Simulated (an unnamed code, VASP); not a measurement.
# Cross-check of Cs3GaSe3 (P2_1/c) between VASP and the unnamed code, part 3 of 3

Aim: how closely do two programs agree when they are given the same cell, functional and k mesh? Of the first pair: The structure shown is the start of the unnamed-code relaxation below; VASP solves that cell, so the two are compared at the walk's first step.

VASP 6.6.1 and the unnamed code.

So far. Step 3 (VASP: single point, LDA, start cell, pair 1): The run ends at a pressure of -1.80 GPa, with forces up to 0.11 eV/Å.

## (6) VASP: single point, LDA, relaxed cell, pair 2

Level of this step: LDA; plane waves and PAW (Cs_sv, Ga_d, Se) (VASP).

The same cell, functional (in two slightly different forms), mesh and smearing now go to VASP, with its own data sets.

Input file INCAR:

```
SYSTEM = Cs3GaSe3
PREC = Accurate
ENCUT = 500
EDIFF = 1E-06
NELM = 120
ISMEAR = -1
SIGMA = 0.01
LREAL = .FALSE.
ALGO = Normal
GGA = PW92
NBANDS = 136
LORBIT = 11
LWAVE = .FALSE.
LCHARG = .FALSE.
ISIF = 2
LASPH = .TRUE.
GGA_COMPAT = .FALSE.
EFERMI = MIDGAP
KPAR = 4
```

Input file POSCAR:

```
Cs3GaSe3
1.0
    8.3082467895      0.0000000000      0.0415976094
    0.0000000000     13.2338684653      0.0000000000
   -6.4269456134      0.0000000000      8.7618690297
Cs Ga Se
12 4 12
Direct
    0.6424781033      0.9189173840      0.3829210293
    0.3575218967      0.4189173840      0.1170789707
    0.3575218967      0.0810826160      0.6170789707
    0.6424781033      0.5810826160      0.8829210293
    0.8741660966      0.1876320614      0.5845592975
    0.1258339034      0.6876320614      0.9154407025
    0.1258339034      0.8123679386      0.4154407025
    0.8741660966      0.3123679386      0.0845592975
    0.6219556100      0.6258256195      0.4894799296
    0.3780443900      0.1258256195      0.0105200704
    0.3780443900      0.3741743805      0.5105200704
    0.6219556100      0.8741743805      0.9894799296
    0.9292568754      0.9407537860      0.8373446838
    0.0707431246      0.4407537860      0.6626553162
    0.0707431246      0.0592462140      0.1626553162
    0.9292568754      0.5592462140      0.3373446838
    0.8639698982      0.3915068352      0.3910024598
    0.1360301018      0.8915068352      0.1089975402
    0.1360301018      0.6084931648      0.6089975402
    0.8639698982      0.1084931648      0.8910024598
    0.6420199843      0.6631674223      0.1917670338
    0.3579800157      0.1631674223      0.3082329662
    0.3579800157      0.3368325777      0.8082329662
    0.6420199843      0.8368325777      0.6917670338
    0.1121833027      0.5602211065      0.2337848230
    0.8878166973      0.0602211065      0.2662151770
    0.8878166973      0.4397788935      0.7662151770
    0.1121833027      0.9397788935      0.7337848230
```

Input file KPOINTS:

```
Automatic mesh
0
Gamma
4 2 3
0 0 0
```

Potentials, in the order of the species: Cs_sv, Ga_d and Se (LDA family, release 64).

On the command line:

```console
> mpirun -np 4 vasp_std
```

What it wrote:

```text
[banner, memory and clock lines left out]
running    4 mpi-ranks, on    1 nodes
[...]
[... a notice as in an earlier step ...]

 [... a notice as in an earlier step ...]

 LDA part: xc-table for (Slater(with rela. corr.)+PW92), standard interpolation
 POSCAR, INCAR and KPOINTS ok, starting setup
[...]
entering main loop
       N       E                     dE             d eps       ncg     rms          rms(c)
DAV:   1     0.218212801783E+04    0.21821E+04   -0.89845E+04  3808   0.160E+03
DAV:   2     0.289432839756E+03   -0.18927E+04   -0.18248E+04  4904   0.368E+02
DAV:   3    -0.835428842620E+02   -0.37298E+03   -0.36411E+03  4448   0.167E+02
DAV:   4    -0.113387669764E+03   -0.29845E+02   -0.29701E+02  5424   0.508E+01
[...]
DAV:  14    -0.107768841282E+03   -0.35150E-05   -0.41368E-05  4624   0.201E-02    0.927E-03
DAV:  15    -0.107768839782E+03    0.15000E-05   -0.96448E-06  4216   0.879E-03    0.305E-03
DAV:  16    -0.107768840047E+03   -0.26489E-06   -0.14414E-06  2720   0.352E-03
   1 F= -.10776884E+03 E0= -.10776884E+03  d E =0.000000E+00
```

Hardware: 4 MPI ranks of Intel Xeon Platinum 8488C (Sapphire Rapids), shared host.

From OUTCAR (step 6):

```text
  Total        0.9235067      0.8320499      0.9665080      0.0000000      0.0000000      0.0044489
  in kB        1.5302614      1.3787165      1.6015151      0.0000000      0.0000000      0.0073718
  external PRESSURE =       1.5034977 kB  Pullay stress =       0.0000000 kB

 POSITION                                       TOTAL-FORCE (eV/Angst)
 -----------------------------------------------------------------------------------
      2.87685     12.16083      3.38183        -0.002815     -0.006477     -0.005857
      2.21792      5.54390      1.04070         0.002815     -0.006477      0.005857
     -0.99555      1.07304      5.42164         0.002815      0.006477      0.005857
     -0.33662      7.68997      7.76276        -0.002815      0.006477     -0.005857
      3.50586      2.48310      5.15820        -0.001971     -0.000178      0.001189
     -4.83803      9.10003      8.02621         0.001971     -0.000178     -0.001189
     -1.62456     10.75077      3.64527         0.001971      0.000178     -0.001189
      6.71933      4.13384      0.77726        -0.001971      0.000178      0.001189
      2.02150      8.28209      4.31463        -0.008459      0.002795      0.001079
      3.07327      1.66516      0.10790         0.008459      0.002795     -0.001079
     -0.14020      4.95177      4.48884         0.008459     -0.002795     -0.001079
     -1.19197     11.56871      8.69557        -0.008459     -0.002795      0.001079
      2.33893     12.44981      7.37536        -0.003285      0.005950      0.005111
     -3.67110      5.83288      5.80904         0.003285      0.005950     -0.005111
[...]
-----------------------------------------------------------------------------------
    total drift:                                0.000000      0.000000      0.000000

  FREE ENERGIE OF THE ION-ELECTRON SYSTEM (eV)
  ---------------------------------------------------
  free  energy   TOTEN  =      -107.7688400465 eV

  energy  without entropy=     -107.7688400465  energy(sigma->0) =     -107.76884005

[... 1 part as in an earlier step ...]

[... 2 further parts left out ...]
[key lines of the parts left out:]
E-fermi :   2.5558
```

The run ends at a pressure of 0.15 GPa, with forces up to 0.023 eV/Å.

## (7) Side by side

What differs besides the data sets and the points named for the pairs above, as far as they apply: the data sets hold 352 valence electrons in the unnamed code (on its default PAW (the set named soft_2) files) and 232 in VASP; the cutoff is 420 eV in the unnamed code and 500 eV in VASP; the unnamed code's pressure holds a Pulay correction, VASP's none. Total energies have different zeros and are not compared.

The two programs side by side:

```
              quantity  unnamed  VASP  difference
        pressure (GPa)    0.00   0.15       -0.15
gap on the k mesh (eV)   2.245  2.257      -0.012
```

The largest component of a force difference here is 17 meV/Å. A gap on the mesh is an upper bound, since the band edges may lie between its points.

## (8) Results

* r.m.s. force difference (single point, LDA, start cell, pair 1): 7.1 meV/Å
* difference in gap on the k mesh (single point, LDA, relaxed cell, pair 2): -0.012 eV
* r.m.s. force difference (single point, LDA, relaxed cell, pair 2): 7.6 meV/Å

The r.m.s. force difference is 7.6 meV/Å (single point, LDA, relaxed cell, pair 2), within the 12 meV/Å picked in this series as the mark of a large difference. The data sets hold unlike numbers of valence electrons (352 in the unnamed code and 232 in VASP), so part of the differences may come from the potentials. How closely two codes agree says nothing of how well the functional describes the real material.

[Lines on the potential files, build, host, timing and source positions are cut from VASP's logs without a mark.]

[Logs are printed without paths, hosts, clocks, repeated set-up lines and the standing remarks that a program may print on its own settings, such as how far it seeks lower states.]

[Hosts, paths, dates, database ids (printed as entryN), source tags and the programs' standing remarks are cut or masked in the printed files.]

[VASP runs that did not converge can be left out without a line of their own.]
